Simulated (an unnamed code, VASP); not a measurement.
# Cross-check of H19C13O12 (amorphous polycarbonate of ethylene at 300 K) between VASP and the unnamed code

Aim: how closely do two programs agree when they are given the same cell, functional and k mesh? The cell is taken from a series of runs on this material, whose earlier steps may have relaxed, scaled, displaced or heated it; both programs get it as it stands.

Program: the unnamed code. Level of theory: plane waves, with VASP 6.6.1 beside it; PBE with D3(BJ). Results are calculated unless marked as measured.

**1. Starting point**

The cell holds 176 atoms: 52 C, 48 O and 76 H. Its edges and angles: a = 11.729 Å, b = 11.729 Å, c = 11.729 Å, α = 90.0°, β = 90.0°, γ = 90.0°. As first built, before any earlier steps moved the atoms or strained the cell (in the runner's words): 2 polycarbonate of ethylene chains of 8 units placed at random, at 1.51 g/cm^3; overlaps pushed apart, then 20 ps at 800 K with MMFF94 bonds, angles, torsions, charges and radii (Halgren, J. Comput. Chem. 17, 490 (1996)) in harmonic and 12-6 forms; charges of ions scaled by 0.8. Snapshot after 30 ps at 300 K and fixed volume.

**2. The unnamed code: single point, PBE with D3(BJ)**

The unnamed code runs on its default PAW (the set named soft_2) files.

A single point takes one fixed geometry, so differences don't come from the geometry; what else differs is listed under the comparison.

Contents of input.yaml:

```yaml
crystal:
  lattice:
    - [11.72878, 0.0, 0.0]
    - [0.0, 11.72878, 0.0]
    - [0.0, 0.0, 11.72878]
  atoms:
    - { symbol: C, position: [0.07123, 0.5037, 0.98396] }
    - { symbol: O, position: [0.02183, 0.56253, 0.07486] }
    - { symbol: C, position: [0.09548, 0.60435, 0.1605] }
    - { symbol: O, position: [0.19941, 0.59618, 0.15518] }
    - { symbol: O, position: [0.03446, 0.64972, 0.24912] }
    - { symbol: C, position: [0.10768, 0.72015, 0.31265] }
    - { symbol: C, position: [0.05697, 0.74273, 0.43041] }
    - { symbol: O, position: [0.05571, 0.63726, 0.48888] }
    - { symbol: C, position: [0.96827, 0.62154, 0.56703] }
    - { symbol: O, position: [0.8927, 0.6917, 0.58851] }
    - { symbol: O, position: [0.97801, 0.51483, 0.60498] }
    - { symbol: C, position: [0.89042, 0.47943, 0.68113] }
    - { symbol: C, position: [0.78706, 0.45931, 0.61817] }
    - { symbol: O, position: [0.74258, 0.34692, 0.6399] }
    - { symbol: C, position: [0.79398, 0.26459, 0.57869] }
    - { symbol: O, position: [0.88918, 0.27254, 0.53527] }
    - { symbol: O, position: [0.7231, 0.17153, 0.56271] }
    - { symbol: C, position: [0.76439, 0.09771, 0.47963] }
    - { symbol: C, position: [0.81866, 0.993, 0.52671] }
    - { symbol: O, position: [0.93367, 0.01443, 0.55631] }
    - { symbol: C, position: [0.94608, 0.06795, 0.65878] }
    - { symbol: O, position: [0.86471, 0.09015, 0.71993] }
    - { symbol: O, position: [0.05456, 0.06797, 0.68959] }
    - { symbol: C, position: [0.05957, 0.12463, 0.79715] }
    - { symbol: C, position: [0.18231, 0.14733, 0.82122] }
    - { symbol: O, position: [0.22843, 0.21146, 0.7224] }
    - { symbol: C, position: [0.22291, 0.32082, 0.74135] }
    - { symbol: O, position: [0.17882, 0.36855, 0.82156] }
    - { symbol: O, position: [0.27477, 0.37152, 0.6483] }
    - { symbol: C, position: [0.25228, 0.49079, 0.64427] }
[... 140 atom lines left out ...]
    - { symbol: H, position: [0.17532, 0.38944, 0.20086] }
    - { symbol: H, position: [0.10336, 0.46293, 0.38955] }
    - { symbol: H, position: [0.10053, 0.32505, 0.435] }
    - { symbol: H, position: [0.99343, 0.42554, 0.22096] }
    - { symbol: H, position: [0.95618, 0.29181, 0.28108] }
    - { symbol: H, position: [0.91455, 0.42465, 0.346] }
kpoints:
  mp_grid: { grid: [1, 1, 1] }
hamiltonian:
  xc: pbe
  dispersion: d3bj
scf:
  occupations: { method: fixed }
output:
  forces: true
  stress: true
  populations: intrinsic
  dos:
    method: { smearing: { sigma: 0.08 } }
    de: 0.1
    projected: { site_lists: { C: [C], H: [H], O: [O] } }
  eigenvalues: true
  write_density: true
  write_potential: true
  volumetric_format: npy
  elf: true
```

Launch:

```console
dft run input.yaml --threads 4 --pin off --max-ram 8192MiB --backend cpu --events-out ev --progress --plain --runs-dir out
```

Numbers of over 12 decimals in the logs are rounded to 6 here.

The program printed:

```text
Engine: dft, x86_64-unknown-linux-gnu
Pseudopotentials: kind: paw
Pseudopotential: C, paw, valence charge 4, recommended cutoff 420 eV (normal), C.paw
Pseudopotential: O, paw, valence charge 6, recommended cutoff 420 eV (normal), O.paw
Pseudopotential: H, paw, valence charge 1, recommended cutoff 420 eV (normal), H.paw
Functional definition: PBE
  parameter kappa = 0.804
  parameter beta = 0.066725
  exchange = pbe_x(kappa = kappa, mu = beta*pi^2/3)
  correlation = pbe_c(beta = beta)
Crystal: 176 atoms, lattice volume = 1613.461 Å³
Basis set: ecut = 420 eV, 31463 PW (Γ), exchange–correlation on 160×160×160 points (8 copies of the dense FFT grid, shifted against one another)
Bands: 462, of which v1, the nominal top of the filled ones, is band 286 counted from 1 (285 counted from 0)
Symmetry: 1 space group operations
Space group: P1 (ITA 1), of the structure as read, at distance tolerance 1.2e-4 Å
k-points: 1
Non-local potential: C, projectors of the file, l = 0: 2, l = 1: 2, l = 2: 1
Non-local potential: O, projectors of the file, l = 0: 2, l = 1: 2, l = 2: 1
Non-local potential: H, projectors of the file, l = 0: 2, l = 1: 1
PAW form: soft (Blöchl's): semilocal exchange-correlation on the pseudo side does not see the compensation charge
PAW one-centre angular grid: C, 110 points (default); XC on 64 Gauss nodes
PAW one-centre angular grid: O, 110 points (default); XC on 64 Gauss nodes
PAW one-centre angular grid: H, 110 points (default); XC on 64 Gauss nodes
Initial density: superposition of atomic densities (neutral atoms: chi_scale 0, normalization atom), corrected by the library's trained network
Initial wavefunctions: pseudopotential atomic-orbital guess
Functional: x = pbe(κ = 0.804, μ = 0.219515), c = pbe(β = 0.066725)
SCF iter   1: F=—  HF=-41474.166870 eV  |F-HF|=—  |Δ(HF+E_count)|=         —  Δρ=5.80e-3  dr2=6.85e-1  ethr=1.77e-3  ⟨swp⟩=5.0  Hψ=1585  notcnv=0  defer=172
preconditioner: auto → Resta (q_TF=auto, 2.295 Å⁻¹)  ε∞=2.6  [insulator: Δε(μ)=5.022 eV  Ē_g=17.485 eV  n_scr=340 (ndim 8)  ℏωp=22.1 eV  f_vac=0.188  ε∞_Penn≈2.6]
SCF iter   2: F=—  HF=-41474.028598 eV  |F-HF|=—  |Δ(HF+E_count)|=   1.38e-1  Δρ=2.94e-3  dr2=1.47e-1  ethr=1.20e-4  ⟨swp⟩=2.0  Hψ=609  notcnv=0  defer=174
SCF iter   3: F=—  HF=-41474.015515 eV  |F-HF|=—  |Δ(HF+E_count)|=   1.31e-2  Δρ=1.64e-3  dr2=4.71e-2  ethr=2.57e-5  ⟨swp⟩=3.0  Hψ=553  notcnv=0  defer=174
SCF iter   4: F=—  HF=-41474.008402 eV  |F-HF|=—  |Δ(HF+E_count)|=   7.11e-3  Δρ=6.15e-4  dr2=6.75e-3  ethr=8.24e-6  ⟨swp⟩=3.0  Hψ=584  notcnv=0  defer=174
SCF iter   5: F=—  HF=-41474.007848 eV  |F-HF|=—  |Δ(HF+E_count)|=   5.54e-4  Δρ=2.06e-4  dr2=8.25e-4  ethr=1.18e-6  ⟨swp⟩=2.0  Hψ=551  notcnv=0  defer=174
SCF iter   6: F=—  HF=-41474.007950 eV  |F-HF|=—  |Δ(HF+E_count)|=   1.02e-4  Δρ=1.15e-4  dr2=1.85e-4  ethr=1.44e-7  ⟨swp⟩=2.0  Hψ=579  notcnv=0  defer=174
SCF iter   7: F=—  HF=-41474.007962 eV  |F-HF|=—  |Δ(HF+E_count)|=   1.22e-5  Δρ=3.21e-5  dr2=1.35e-5  ethr=3.24e-8  ⟨swp⟩=2.0  Hψ=579  notcnv=0  defer=171
SCF iter   8: F=—  HF=-41474.007823 eV  |F-HF|=—  |Δ(HF+E_count)|=   1.39e-4  Δρ=1.66e-5  dr2=3.84e-6  ethr=2.35e-9  ⟨swp⟩=2.0  Hψ=748  notcnv=0  defer=171
SCF iter   9: F=—  HF=-41474.007823 eV  |F-HF|=—  |Δ(HF+E_count)|=   1.48e-7  Δρ=5.26e-6  dr2=3.81e-7  ethr=6.72e-10  ⟨swp⟩=2.0  Hψ=581  notcnv=0  defer=171
SCF iter  10: F=-41474.007824 eV  HF=-41474.007824 eV  |F-HF|=1.89e-8  |Δ(HF+E_count)|=   1.89e-7  Δρ=1.87e-6  dr2=5.21e-8  ethr=1.75e-11  ⟨swp⟩=20.0  Hψ=4207  notcnv=0
SCF 1 converged in 10 iterations: F = -41474.007824 eV  dr2 = 5.21e-8
  greatest PAW one-centre occupation: 0.879 electrons in one spin orbital (limit 2), on the O atom at site 33 (counted from 0), in its partial waves of l = 0
SCF converged after 10 iterations
Free energy (F): -41474.007824 eV
Harris-Foulkes:  -41474.007824 eV  (|F-HF|=1.89e-8)
Internal energy: -41474.007824 eV  (E = F + TS)
E sigma→0 (E₀):  -41474.007824 eV
Fermi energy:    0.190654 eV
--- Per-component energies (eV) ---
  E_band       = -4286.516764
  E_kinetic    = 14230.729194
  E_local      = -43409.293724  (includes V_loc(G=0)·N_el)
  E_nonlocal   = 3853.525500
  E_hartree    = 15814.544031
  E_xc         = -6694.199838
  E_vxc        = -8454.227264  (∫ρ·V_xc dr)
  E_paw        = -12808.172360  (= ΣΔE_a)
  E_vpaw       = -2136.344882  (= ΣTr[D̂ρ^β])
  E_aug_tail   = 0.013039  (compensation charges beyond the density's cutoff)
  E_ewald      = -12450.435528
  E_disp       = -10.718137  (pairwise vdW)
  E_smearing   = -0.000000  (= −TS)
  E_closure    = 0.000000  (closes the sum)
  Σ components = -41474.007824   (vs F -41474.007824, Δ=0.00e0)
--- Forces (eV/Å), atoms counted from 1 ---
  atom   1  C      1.57839284     1.24365937    -1.30690435
  atom   2  O      0.04512886     1.30518561     2.78531847
  atom   3  C      0.14613761    -1.31645257    -1.24941757
[...]
3.187452      -0.056100       0.545051
       -0.056100       3.797671      -0.346598
        0.545051      -0.346598       1.089190
  P = ⅓ Tr σ = 2.6914 GPa (26.914 kbar)
--- Band table (eV) ---
  k-point 0: bands = [... 282 lower, -0.0018, 0.0087, 0.0438, 0.1907, 5.3490, 5.3713, 5.4217, 5.4474, ... 172 higher]
--- intrinsic populations: 176 sites ---
  site symbol       q [e]
     0      C      4.3474
     1      O      6.3435
     2      C      3.3685
     3      O      6.4595
     4      O      6.3076
     5      C      4.1401
     6      C      4.1275
     7      O      6.3328
     8      C      3.3519
     9      O      6.5036
    10      O      6.2979
    11      C      4.1239
    12      C      4.1434
    13      O      6.3289
    14      C      3.3614
    15      O      6.4950
    16      O      6.3015
    17      C      4.1246
    18      C      4.1455
    19      O      6.3391
    20      C      3.3525
    21      O      6.5237
    22      O      6.2947
    23      C      4.0992
[...]
168      H      0.8198
   169      H      0.8106
   170      H      0.8327
   171      H      0.8138
   172      H      0.8091
   173      H      0.8522
   174      H      0.8362
   175      H      0.8349
  spilling = 0.000000 (of n_electrons = 572.000000)
```

The job ended after 15 s (4 threads of Intel Xeon 6975P-C (Granite Rapids), shared host; peak memory 2.3 GiB).

**3. VASP: single point, PBE with D3(BJ)**

The same cell, functional and mesh now go to VASP, with its own data sets.

Lines of VASP's logs that name or quote its potential files are left out.

Contents of INCAR:

```
SYSTEM = H19C13O12
PREC = Accurate
ENCUT = 600
EDIFF = 1E-06
NELM = 120
ISMEAR = 0
SIGMA = 0.01
LREAL = Auto
ALGO = Normal
GGA = PE
IVDW = 12
NBANDS = 409
LORBIT = 11
LWAVE = .FALSE.
LCHARG = .FALSE.
ISIF = 2
LASPH = .TRUE.
GGA_COMPAT = .FALSE.
EFERMI = MIDGAP
```

Contents of POSCAR:

```
H19C13O12
1.0
   11.7287800000      0.0000000000      0.0000000000
    0.0000000000     11.7287800000      0.0000000000
    0.0000000000      0.0000000000     11.7287800000
C O H
52 48 76
Direct
    0.0712300000      0.5037000000      0.9839600000
    0.0954800000      0.6043500000      0.1605000000
    0.1076800000      0.7201500000      0.3126500000
    0.0569700000      0.7427300000      0.4304100000
    0.9682700000      0.6215400000      0.5670300000
    0.8904200000      0.4794300000      0.6811300000
    0.7870600000      0.4593100000      0.6181700000
    0.7939800000      0.2645900000      0.5786900000
    0.7643900000      0.0977100000      0.4796300000
    0.8186600000      0.9930000000      0.5267100000
    0.9460800000      0.0679500000      0.6587800000
    0.0595700000      0.1246300000      0.7971500000
    0.1823100000      0.1473300000      0.8212200000
    0.2229100000      0.3208200000      0.7413500000
    0.2522800000      0.4907900000      0.6442700000
    0.3579400000      0.5598800000      0.6679400000
    0.4293000000      0.5606900000      0.8643500000
    0.4924000000      0.5681600000      0.0424700000
    0.4849400000      0.6374900000      0.1564400000
    0.4846300000      0.8304400000      0.1810700000
    0.5044900000      0.0221800000      0.2086900000
    0.3887400000      0.0625300000      0.1762600000
    0.4316100000      0.1721200000      0.0135600000
    0.4964000000      0.2377200000      0.8462100000
    0.5779500000      0.1580000000      0.7833600000
    0.5245100000      0.1104200000      0.6790600000
    0.8077100000      0.7104900000      0.1606500000
    0.6892900000      0.7328100000      0.3159900000
    0.5529800000      0.7586700000      0.4443600000
    0.6112500000      0.7168000000      0.5535200000
[... 140 atom lines left out ...]
    0.1753200000      0.3894400000      0.2008600000
    0.1033600000      0.4629300000      0.3895500000
    0.1005300000      0.3250500000      0.4350000000
    0.9934300000      0.4255400000      0.2209600000
    0.9561800000      0.2918100000      0.2810800000
    0.9145500000      0.4246500000      0.3460000000
```

Contents of KPOINTS:

```
Automatic mesh
0
Gamma
1 1 1
0 0 0
```

The projector-augmented-wave data sets are C, O and H (PBE family, release 64).

Launch:

```console
export OMP_NUM_THREADS=3
mpirun -np 1 vasp_gam
```

The program printed:

```text
[banner, memory and clock lines left out]
running    1 mpi-ranks, on    1 nodes
[...]
Offloading initialized ...    1 GPUs detected
[...]
LDA part: xc-table for (Slater+PW92), standard interpolation
 POSCAR, INCAR and KPOINTS ok, starting setup
[...]
entering main loop
       N       E                     dE             d eps       ncg     rms          rms(c)
DAV:   1     0.502539191652E+04    0.50254E+04   -0.35281E+05   826   0.152E+03
DAV:   2    -0.631381748015E+03   -0.56568E+04   -0.53828E+04  1020   0.350E+02
DAV:   3    -0.113259803696E+04   -0.50122E+03   -0.49604E+03  1004   0.107E+02
DAV:   4    -0.114372157967E+04   -0.11124E+02   -0.11071E+02  1012   0.170E+01
[...]
DAV:  17    -0.106410993844E+04    0.16932E-05   -0.50386E-05  1020   0.191E-02    0.781E-03
DAV:  18    -0.106410993739E+04    0.10521E-05   -0.99648E-06  1004   0.680E-03    0.463E-03
DAV:  19    -0.106410993651E+04    0.88137E-06   -0.12968E-06   676   0.405E-03
   1 F= -.10748265E+04 E0= -.10748265E+04  d E =0.000000E+00
```

OUTCAR, selected parts (step 3):

```text
  FREE ENERGIE OF THE ION-ELECTRON SYSTEM (eV)
  ---------------------------------------------------
  free  energy   TOTEN  =     -1074.8264942513 eV

  energy  without entropy=    -1074.8264942513  energy(sigma->0) =    -1074.82649425
```

The run ends at a pressure of 3.10 GPa, with forces up to 4.1 eV/Å.

**4. Differences**

Known differences besides the potentials themselves: fixed occupations in the unnamed code, narrow Gaussian smearing in VASP; the cutoff is 420 eV in the unnamed code and 600 eV in VASP (PREC = Accurate, projectors in real space). Total energies have different zeros and are not compared.

Compared:

| quantity | unnamed code | VASP | difference |
| --- | --- | --- | --- |
| pressure (GPa) | 2.69 | 3.10 | -0.41 |
| gap on the k mesh (eV) | 5.158 | 5.148 | +0.010 |

Forces on 10 of the 176 atoms, those with the largest forces and the largest differences (eV/Å; atoms numbered as in POSCAR):

```csv
atom,"unnamed code x, y, z","VASP x, y, z"
C7,"-3.392, -0.023, 1.961","-3.396, 0.083, 1.936"
C19,"-1.312, -2.988, -2.358","-1.353, -3.144, -2.333"
C24,"1.746, 2.621, -2.399","1.849, 2.713, -2.506"
O66,"0.048, 0.506, 0.022","-0.155, 0.735, 0.392"
O69,"1.233, -1.479, -0.410","1.586, -1.893, -0.516"
O76,"-0.904, -1.025, 3.221","-1.024, -1.096, 3.167"
O87,"0.664, -0.833, -0.833","1.152, -1.014, -0.889"
O90,"-0.344, -3.217, 0.384","-0.279, -2.887, 0.279"
O97,"2.411, 0.105, -2.698","2.368, 0.244, -2.732"
O100,"3.130, 0.447, 0.852","3.126, 0.586, 0.837"
```

The forces differ by 104 meV/Å r.m.s., which is 11.0 % of the r.m.s. force of 0.945 eV/Å (both taken over all components). A gap on the mesh is an upper bound, since the band edges may lie between its points.

**5. What came out**

| Property | Result |
| --- | --- |
| r.m.s. force difference (single point, PBE with D3(BJ)) | 11 % of the r.m.s. force |

**Reading.** The r.m.s. force difference is 11 % of the r.m.s. force (single point, PBE with D3(BJ)), beyond the 3 % picked in this series as the mark of a large difference. What causes the difference of the single point, PBE with D3(BJ) pair stays open here. Such differences can come from data sets, numerical settings and the points named under the comparisons, not from the functional's error against experiment.

[Lines on the potential files, build, host, timing and source positions are cut from VASP's logs without a mark.]

[Logs are printed without paths, hosts, clocks, repeated set-up lines and the standing remarks that a program may print on its own settings, such as how far it seeks lower states.]

[Hosts, paths, dates, database ids (printed as entryN), source tags and the programs' standing remarks are cut or masked in the printed files.]

[VASP runs that did not converge can be left out without a line of their own.]

[The MMFF94 radii named for the starting cell were scaled by 0.96; in molecules described by MMFF94, hydrogen bound to N, O or S took a small fixed 12-6 site in their place.]
